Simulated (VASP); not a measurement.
# MgBr2 in VASP: further runs

One slab, MgBr2, is run at these levels: PBEsol+D3(BJ), PBEsol; tasks: single point.

All numbers are computed with VASP 6.6.1; they aren't measurements. Logs are shortened: lines on timing, memory, paths and dates and some standing lists are left out, and cuts for length are marked.

## Step 1: Starting point

The cell holds a slab with vacuum, 3 atoms: a = 3.848 Å, b = 3.848 Å, c = 18.130 Å, α = 90.00°, β = 90.00°, γ = 120.00°.

## Step 2: Single point, PBEsol+D3(BJ)

Contents of INCAR:

```
PREC = Accurate
ENCUT = 520
EDIFF = 1E-6
ISMEAR = -1
SIGMA = 0.02
LREAL = False
LASPH = True
NELM = 80
ALGO = Normal
ISIF = 2
LWAVE = False
LCHARG = False
GGA = PS
IVDW = 12
NBANDS = 15
```

Contents of KPOINTS:

```
Automatic mesh
0
Gamma
  6 6 1
```

Contents of POSCAR:

```
MgBr2
1.0
    3.8480999998      0.0000000000      0.0000000000
   -1.9240499999      3.3325523561      0.0000000000
    0.0000000000      0.0000000000     18.1300000000
Br Mg
2 1
Direct
    0.3333333333      0.6666666667      0.5820153584
    0.6666666667      0.3333333333      0.4179846416
    0.0000000000      0.0000000000      0.5000000000
```

Potentials or basis: VASP PAW PBE potentials, release 64 (Br, Mg).

On the command line:

```console
$ cat potpaw_PBE.64/Br/POTCAR potpaw_PBE.64/Mg/POTCAR > POTCAR
$ mpirun -np 1 vasp_std > vasp.out
```

OUTCAR:

```text
PREC = Accurate
   ENCUT = 520
   EDIFF = 1E-6
   ISMEAR = -1
   LREAL = False
   LASPH = True
   NELM = 80
   ISIF = 2
   GGA = PS
   IVDW = 12
 IVDW          = 12

 ion  position               nearest neighbor table
   1  0.333  0.667  0.582-   3 2.67   3 2.67   3 2.67
   2  0.667  0.333  0.418-   3 2.67   3 2.67   3 2.67
   3  0.000  0.000  0.500-   1 2.67   2 2.67   1 2.67   2 2.67   2 2.67   1 2.67

  LATTYP: Found a hexagonal cell.
 ALAT       =     3.8480999998
 C/A-ratio  =     4.7114160237

  Lattice vectors:

 A1 = (   3.8480999998,   0.0000000000,   0.0000000000)
 A2 = (  -1.9240499999,   3.3325523561,   0.0000000000)
 A3 = (   0.0000000000,   0.0000000000,  18.1300000000)

Analysis of symmetry for initial positions (statically):
=====================================================================
 Subroutine PRICEL returns:
 Original cell was already a primitive cell.

 Routine SETGRP: Setting up the symmetry group for a
 hexagonal supercell.

 Subroutine GETGRP returns: Found 12 space group operations
 (whereof 12 operations were pure point group operations)
 out of a pool of 24 trial point group operations.

The static configuration has the point symmetry D_3d.

Analysis of symmetry for dynamics (positions and initial velocities):
=====================================================================
 Subroutine PRICEL returns:
 Original cell was already a primitive cell.

 Routine SETGRP: Setting up the symmetry group for a
 hexagonal supercell.

 Subroutine GETGRP returns: Found 12 space group operations
 (whereof 12 operations were pure point group operations)
 out of a pool of 24 trial point group operations.

The dynamic configuration has the point symmetry D_3d.

 Subroutine INISYM returns: Found 12 space group operations
 (whereof 12 operations are pure point group operations),
 and found     1 'primitive' translations

----------------------------------------------------------------------------------------

                                     Primitive cell

  volume of cell :     232.4990

  direct lattice vectors                    reciprocal lattice vectors
     3.848100000  0.000000000  0.000000000     0.259868507  0.150035152  0.000000000
    -1.924050000  3.332552356  0.000000000     0.000000000  0.300070304  0.000000000
     0.000000000  0.000000000 18.130000000     0.000000000  0.000000000  0.055157198

  length of vectors
     3.848100000  3.848100000 18.130000000     0.300070304  0.300070304  0.055157198

  position of ions in fractional coordinates (direct lattice)
     0.333333333  0.666666667  0.582015358
     0.666666667  0.333333333  0.417984642
     0.000000000  0.000000000  0.500000000

  ion indices of the primitive-cell ions
   primitive index   ion index
                 1           1
                 2           2
                 3           3

----------------------------------------------------------------------------------------

 KPOINTS: Automatic mesh

Automatic generation of k-mesh.
 Grid dimensions read from file:
 generate k-points for:    6    6    1

 Generating k-lattice:

  Cartesian coordinates                     Fractional coordinates (reciprocal lattice)
     0.043311418  0.025005859  0.000000000     0.166666667  0.000000000  0.000000000
     0.000000000  0.050011717  0.000000000     0.000000000  0.166666667  0.000000000
     0.000000000  0.000000000  0.055157198     0.000000000  0.000000000  1.000000000

  Length of vectors
     0.050011717  0.050011717  0.055157198

  Shift w.r.t. Gamma in fractional coordinates (k-lattice)
     0.000000000  0.000000000  0.000000000

 Subroutine IBZKPT returns following result:
 ===========================================

 Found      7 irreducible k-points:

 Following reciprocal coordinates:
            Coordinates               Weight
  0.000000  0.000000  0.000000      1.000000
  0.166667  0.000000  0.000000      6.000000
  0.333333  0.000000  0.000000      6.000000
  0.500000  0.000000  0.000000      3.000000
  0.166667  0.166667  0.000000      6.000000
  0.333333  0.166667  0.000000     12.000000
  0.333333  0.333333  0.000000      2.000000
   k-points           NKPTS =      7   k-points in BZ     NKDIM =      7   number of bands    NBANDS=     15
   number of dos      NEDOS =    301   number of ions     NIONS =      3
   total plane-waves  NPLWV = 126000
   dimension x,y,z NGX =    30 NGY =   30 NGZ =  140
   dimension x,y,z NGXF=    60 NGYF=   60 NGZF=  280
   ions per type =               2   1
   NGX,Y,Z   is equivalent  to a cutoff of  12.96, 12.96, 12.84 a.u.
   NGXF,Y,Z  is equivalent  to a cutoff of  25.92, 25.92, 25.68 a.u.
 SYSTEM =  unknown system
   PREC   = accura    normal or accurate (medium, high low for compatibility)
   ISTART =      0    job   : 0-new  1-cont  2-samecut
   ICHARG =      2    charge: 1-file 2-atom 10-const
   ISPIN  =      1    spin polarized calculation?
   LNONCOLLINEAR =      F non collinear calculations
   LSORBIT =      F    spin-orbit coupling
   LASPH  =      T    aspherical Exc in radial PAW
   ENCUT  =  520.0 eV  38.22 Ry    6.18 a.u.   7.15  7.15 33.71*2*pi/ulx,y,z
   NELM   =     80;   NELMIN=  2; NELMDL= -5     # of ELM steps
   EDIFF  = 0.1E-05   stopping-criterion for ELM
   LREAL  =      F    real-space projection
   EDIFFG = 0.1E-04   stopping-criterion for IOM
   NSW    =      0    number of steps for IOM
   IBRION =     -1    ionic relax: 0-MD 1-quasi-New 2-CG
   NFREE  =      0    steps in history (QN), initial steepest desc. (CG)
   ISIF   =      2    stress and relaxation
   ISYM   =      2    0-nonsym 1-usesym 2-fastsym
   POTIM  = 0.5000    time-step for ionic-motion
   TEBEG  =    0.0;   TEEND  =   0.0 temperature during run
   PSTRESS=    0.0 pullay stress
   NELECT =      16.0000    total number of electrons
   NUPDOWN=      -1.0000    fix difference up-down
   EMIN   =  10.00;   EMAX   =-10.00  energy-range for DOS
   EFERMI =   0.00;   METHOD = LEGACY
   ISMEAR =    -1;   SIGMA  =   0.02  broadening in eV -4-tet -1-fermi 0-gaus
   EFERMI_NEDOS =   21; number of points for ismear=-14 and -15
   IALGO  =     38    algorithm
   IMIX   =      4    mixing-type and parameters
     AMIX     =   0.40;   BMIX     =  1.00
     AMIX_MAG =   1.60;   BMIX_MAG =  1.00
  volume/ion in A,a.u.               =      77.50       522.99
  Fermi-wavevector in a.u.,A,eV,Ry     =   0.670874  1.267768  6.123605  0.450072
  Thomas-Fermi vector in A             =   1.746524
   LORBIT       =      0    0 simple, 1 ext, 2 COOP (PROOUT), +10 PAW based schemes
   GGA     = PS    functional components
   LHFCALC =     F    Hartree Fock is set to
   AEXX    =    0.0000 exact exchange contribution
   IVDW    =    12    specifies the selected vdW correction
   LEPSILON=     F    determine dielectric tensor
   LRPA    =     F    only Hartree local field effects (RPA)
 non-spin polarized calculation
  energy-cutoff  :      520.00
  volume of cell :      232.50
 maximum number of plane-waves:      6288
 NGX is ok and might be reduce to    30
   NGX = 15   NGY = 15   NGZ = 67

 number of electron      15.9999998 magnetization

 Free energy of the ion-electron system (eV)
  ---------------------------------------------------
  ext. energy  EPLUGINS =         0.00000000
  ---------------------------------------------------
  free energy    TOTEN  =        -9.93708412 eV

  energy without entropy =       -9.93708412  energy(sigma->0) =       -9.93708412

 E-fermi :  -4.3839     XC(G=0):  -3.3607

 val. band max:       -4.8768864003   @ k =   0.0000   0.0000   0.0000
 cond. band min:      -0.0682196286   @ k =   0.0000   0.0000   0.0000
 fundamental gap:      4.8086667718
 Fermi energy:        -4.3839077035

 k-point     1 :       0.0000    0.0000    0.0000
  band No.  band energies     occupation
      1     -18.4674      2.00000
      2     -17.9248      2.00000
      3      -7.6971      2.00000
      4      -5.2991      2.00000
      5      -5.2208      2.00000
      6      -5.2208      2.00000
      7      -4.8769      2.00000
      8      -4.8769      2.00000
      9      -0.0682      0.00000
     10       1.0499      0.00000
     11       2.3259      0.00000
     12       2.3605      0.00000
     13       3.3476      0.00000
     14       3.9734      0.00000
     15       3.9734      0.00000

 k-point     2 :       0.1667    0.0000    0.0000
  band No.  band energies     occupation
      1     -18.3444      2.00000
      2     -17.8617      2.00000
      3      -7.6041      2.00000
      4      -6.1662      2.00000
      5      -5.5822      2.00000
      6      -5.4610      2.00000
      7      -5.1549      2.00000
      8      -4.9602      2.00000
      9       0.8174      0.00000
     10       1.8585      0.00000
     11       2.5386      0.00000
     12       2.6270      0.00000
     13       3.2225      0.00000
     14       3.9387      0.00000
     15       4.2187      0.00000

 k-point     3 :       0.3333    0.0000    0.0000
  band No.  band energies     occupation
      1     -18.0612      2.00000
      2     -17.7486      2.00000
      3      -7.8093      2.00000
      4      -7.2745      2.00000
      5      -6.1724      2.00000
      6      -5.8374      2.00000
      7      -5.2411      2.00000
      8      -5.1709      2.00000
      9       0.9626      0.00000
     10       1.8759      0.00000
     11       2.7829      0.00000
     12       3.4992      0.00000
     13       3.8780      0.00000
     14       4.5006      0.00000
     15       4.7676      0.00000
[... 37 lines left out ...]
 k-point     6 :       0.3333    0.1667    0.0000
  band No.  band energies     occupation
      1     -17.8861      2.00000
      2     -17.7133      2.00000
      3      -7.9731      2.00000
      4      -7.4243      2.00000
      5      -6.5818      2.00000
      6      -6.0818      2.00000
      7      -5.6044      2.00000
      8      -5.2641      2.00000
      9       1.2942      0.00000
     10       2.6398      0.00000
     11       3.1026      0.00000
     12       3.6755      0.00000
     13       4.4019      0.00000
     14       4.6584      0.00000
     15       5.2766      0.00000

 k-point     7 :       0.3333    0.3333    0.0000
  band No.  band energies     occupation
      1     -17.7458      2.00000
      2     -17.7458      2.00000
      3      -7.7787      2.00000
      4      -7.2403      2.00000
      5      -7.2403      2.00000
      6      -6.5781      2.00000
      7      -5.4581      2.00000
      8      -5.4581      2.00000
      9       1.5792      0.00000
     10       3.3318      0.00000
     11       3.3318      0.00000
     12       4.5693      0.00000
     13       5.0737      0.00000
     14       5.0737      0.00000
     15       5.1380      0.00000

------------------------ aborting loop because EDIFF is reached ----------------------------------------

 Edisp (eV)   -0.44379

 E8    (eV) :    -0.2909

  FORCE on cell =-STRESS in cart. coord.  units (eV):
  Direction    XX          YY          ZZ          XY          YZ          ZX
  --------------------------------------------------------------------------------------
  -------------------------------------------------------------------------------------
  Total      -0.71910    -0.71910    -0.04316     0.00000     0.00000    -0.00000
  in kB      -4.95538    -4.95538    -0.29742     0.00000     0.00000    -0.00000
  external pressure =       -3.40 kB  Pullay stress =        0.00 kB

 VOLUME and BASIS-vectors are now :
 -----------------------------------------------------------------------------
  energy-cutoff  :      520.00
  volume of cell :      232.50
      direct lattice vectors                 reciprocal lattice vectors
     3.848100000  0.000000000  0.000000000     0.259868507  0.150035152  0.000000000
    -1.924050000  3.332552356  0.000000000     0.000000000  0.300070304  0.000000000
     0.000000000  0.000000000 18.130000000     0.000000000  0.000000000  0.055157198

 POSITION                                       TOTAL-FORCE (eV/Angst)
 -----------------------------------------------------------------------------------
     -0.00000      2.22170     10.55194        -0.000000      0.000000     -0.011093
      1.92405      1.11085      7.57806         0.000000     -0.000000      0.011093
      0.00000      0.00000      9.06500        -0.000000      0.000000      0.000000
 -----------------------------------------------------------------------------------
    total drift:                               -0.000000      0.000000      0.000000

  FREE ENERGIE OF THE ION-ELECTRON SYSTEM (eV)
  ---------------------------------------------------
  free  energy   TOTEN  =       -10.3808695574 eV

  energy  without entropy=      -10.3808695574  energy(sigma->0) =      -10.38086956
```

Wall time 97 s (1 thread of AMD EPYC 7R13 (Zen 3), shared host); peak memory 0.3 GiB.

Results:

- Free energy: -10.3809 eV
- Largest force: 0.011 eV/Å
- Band gap on the k mesh: 4.81 eV, direct
- Dispersion energy per atom: -0.148 eV

Forces on the atoms (eV/Å):
```
Br   0.000  0.000 -0.011
Br   0.000  0.000  0.011
Mg   0.000  0.000  0.000
```

Caveat: the PAW data sets were made with another functional, which shifts forces and pressure a little. PBEsol gaps usually lie below the measured ones, often by a third to a half.

## Step 3: Single point, PBEsol

Contents of INCAR:

```
  PREC = Accurate
  ENCUT = 520
  EDIFF = 1E-7
  ISMEAR = -1
  SIGMA = 0.02
  LREAL = F
  LASPH = T
  NELM = 60
  ALGO = Normal
  ISIF = 2
  LWAVE = F
  LCHARG = T
  GGA = PS
  LELF = T
  LVHAR = T
  NBANDS = 15
```

Contents of KPOINTS:

```
regular mesh
0
Gamma
  12 12 1
```

POSCAR is that of step 2.

Potentials or basis: VASP PAW PBE potentials, release 64 (Br, Mg).

On the command line:

```console
$ cat potpaw_PBE.64/Br/POTCAR potpaw_PBE.64/Mg/POTCAR > POTCAR
$ mpirun -np 1 vasp_std > vasp.out
```

OUTCAR:

```text
PREC = Accurate
   ENCUT = 520
   EDIFF = 1E-7
   ISMEAR = -1
   LREAL = F
   LASPH = T
   NELM = 60
   ISIF = 2
   GGA = PS

 ion  position               nearest neighbor table
   1  0.333  0.667  0.582-   3 2.67   3 2.67   3 2.67
   2  0.667  0.333  0.418-   3 2.67   3 2.67   3 2.67
   3  0.000  0.000  0.500-   1 2.67   2 2.67   1 2.67   2 2.67   2 2.67   1 2.67

  LATTYP: Found a hexagonal cell.
 ALAT       =     3.8480999998
 C/A-ratio  =     4.7114160237

  Lattice vectors:

 A1 = (   3.8480999998,   0.0000000000,   0.0000000000)
 A2 = (  -1.9240499999,   3.3325523561,   0.0000000000)
 A3 = (   0.0000000000,   0.0000000000,  18.1300000000)

Analysis of symmetry for initial positions (statically):
=====================================================================
 Subroutine PRICEL returns:
 Original cell was already a primitive cell.

 Routine SETGRP: Setting up the symmetry group for a
 hexagonal supercell.

 Subroutine GETGRP returns: Found 12 space group operations
 (whereof 12 operations were pure point group operations)
 out of a pool of 24 trial point group operations.

[... 174 lines left out ...]
      7      -4.8772      2.00000
      8      -4.8772      2.00000
      9      -0.0685      0.00000
     10       1.0496      0.00000
     11       2.3323      0.00000
     12       2.3530      0.00000
     13       3.3867      0.00000
     14       3.9733      0.00000
[... 311 lines left out ...]
      2     -17.7462      2.00000
      3      -7.7789      2.00000
      4      -7.2406      2.00000
      5      -7.2406      2.00000
      6      -6.5784      2.00000
      7      -5.4584      2.00000
      8      -5.4584      2.00000
      9       1.5790      0.00000
     10       3.3316      0.00000
     11       3.3316      0.00000
     12       4.5690      0.00000
     13       5.0731      0.00000
     14       5.0731      0.00000
     15       5.1376      0.00000

------------------------ aborting loop because EDIFF is reached ----------------------------------------

  FORCE on cell =-STRESS in cart. coord.  units (eV):
  Direction    XX          YY          ZZ          XY          YZ          ZX
  --------------------------------------------------------------------------------------
  -------------------------------------------------------------------------------------
  Total       -0.2759160     -0.2759160      0.0592730      0.0000000      0.0000000      0.0000000
  in kB       -1.9013685     -1.9013685      0.4084569      0.0000000      0.0000000      0.0000000
  external PRESSURE =      -1.1314267 kB  Pullay stress =       0.0000000 kB

 VOLUME and BASIS-vectors are now :
 -----------------------------------------------------------------------------
  energy-cutoff  :      520.00
  volume of cell :      232.50
      direct lattice vectors                 reciprocal lattice vectors
     3.848100000  0.000000000  0.000000000     0.259868507  0.150035152  0.000000000
    -1.924050000  3.332552356  0.000000000     0.000000000  0.300070304  0.000000000
     0.000000000  0.000000000 18.130000000     0.000000000  0.000000000  0.055157198

 POSITION                                       TOTAL-FORCE (eV/Angst)
 -----------------------------------------------------------------------------------
     -0.00000      2.22170     10.55194        -0.000000     -0.000000      0.021306
      1.92405      1.11085      7.57806         0.000000      0.000000     -0.021306
      0.00000      0.00000      9.06500         0.000000      0.000000      0.000000
 -----------------------------------------------------------------------------------
    total drift:                               -0.000000      0.000000      0.000000

  FREE ENERGIE OF THE ION-ELECTRON SYSTEM (eV)
  ---------------------------------------------------
  free  energy   TOTEN  =        -9.9375397993 eV

  energy  without entropy=       -9.9375397993  energy(sigma->0) =       -9.93753980
```

OSZICAR:

```text
N       E                     dE             d eps       ncg     rms          rms(c)
DAV:   1     0.118856985672E+03    0.11886E+03   -0.49517E+03   570   0.756E+02
DAV:   2     0.559636196512E+01   -0.11326E+03   -0.10410E+03   988   0.136E+02
DAV:   3    -0.980672574506E+01   -0.15403E+02   -0.15284E+02   766   0.620E+01
[... 12 lines left out ...]
DAV:  16    -0.993753133647E+01   -0.29362E-05   -0.28852E-08   665   0.779E-04    0.445E-04
DAV:  17    -0.993753804212E+01   -0.67057E-05   -0.14505E-07   668   0.128E-03    0.401E-04
DAV:  18    -0.993753872111E+01   -0.67900E-06   -0.10090E-08   600   0.435E-04    0.142E-04
DAV:  19    -0.993753976755E+01   -0.10464E-05   -0.33976E-08   562   0.620E-04    0.106E-04
DAV:  20    -0.993753979929E+01   -0.31746E-07   -0.21303E-09   565   0.213E-04
   1 F= -.99375398E+01 E0= -.99375398E+01  d E =-.318733E-10
```

stdout:

```text
POSCAR found type information on POSCAR BrMg
 POSCAR found :  2 types and       3 ions
 scaLAPACK will be used
 -----------------------------------------------------------------------------
|                                                                             |
|                                                                             |
|     You enforced a specific xc type in the INCAR file but a different       |
|     I HOPE YOU KNOW WHAT YOU ARE DOING!                                     |
|                                                                             |
 -----------------------------------------------------------------------------

 LDA part: xc-table for (Slater+PW92), standard interpolation
 POSCAR, INCAR and KPOINTS ok, starting setup
 FFT: planning ... GRIDC
 FFT: planning ... GRID_SOFT
 FFT: planning ... GRID
 WAVECAR not read
 entering main loop
```

Wall time 3.3 min (1 thread of AMD EPYC 7R13 (Zen 3), shared host); peak memory 0.32 GiB.

Results:

* Free energy: -9.9375 eV
* Largest force: 0.021 eV/Å
* Band gap on the k mesh: 4.81 eV, direct

Forces on the atoms (eV/Å):
```
Br   0.000  0.000  0.021
Br   0.000  0.000 -0.021
Mg   0.000  0.000  0.000
```

Levels at points of the mesh, in eV from the valence-band top:
```csv
k point,band 4,band 5,band 6,band 7,band 8,band 9,band 10,band 11,band 12,band 13
"(0.00, 0.00, 0.00)",-0.42,-0.34,-0.34,0.00,0.00,4.81,5.93,7.21,7.23,8.26
"(0.50, 0.00, 0.00)",-2.76,-1.14,-1.12,-0.54,-0.40,5.43,6.76,7.35,8.72,9.62
```

Caveat: the PAW data sets were made with another functional, which shifts forces and pressure a little. As with any semilocal functional, this PBEsol gap is likely too small.
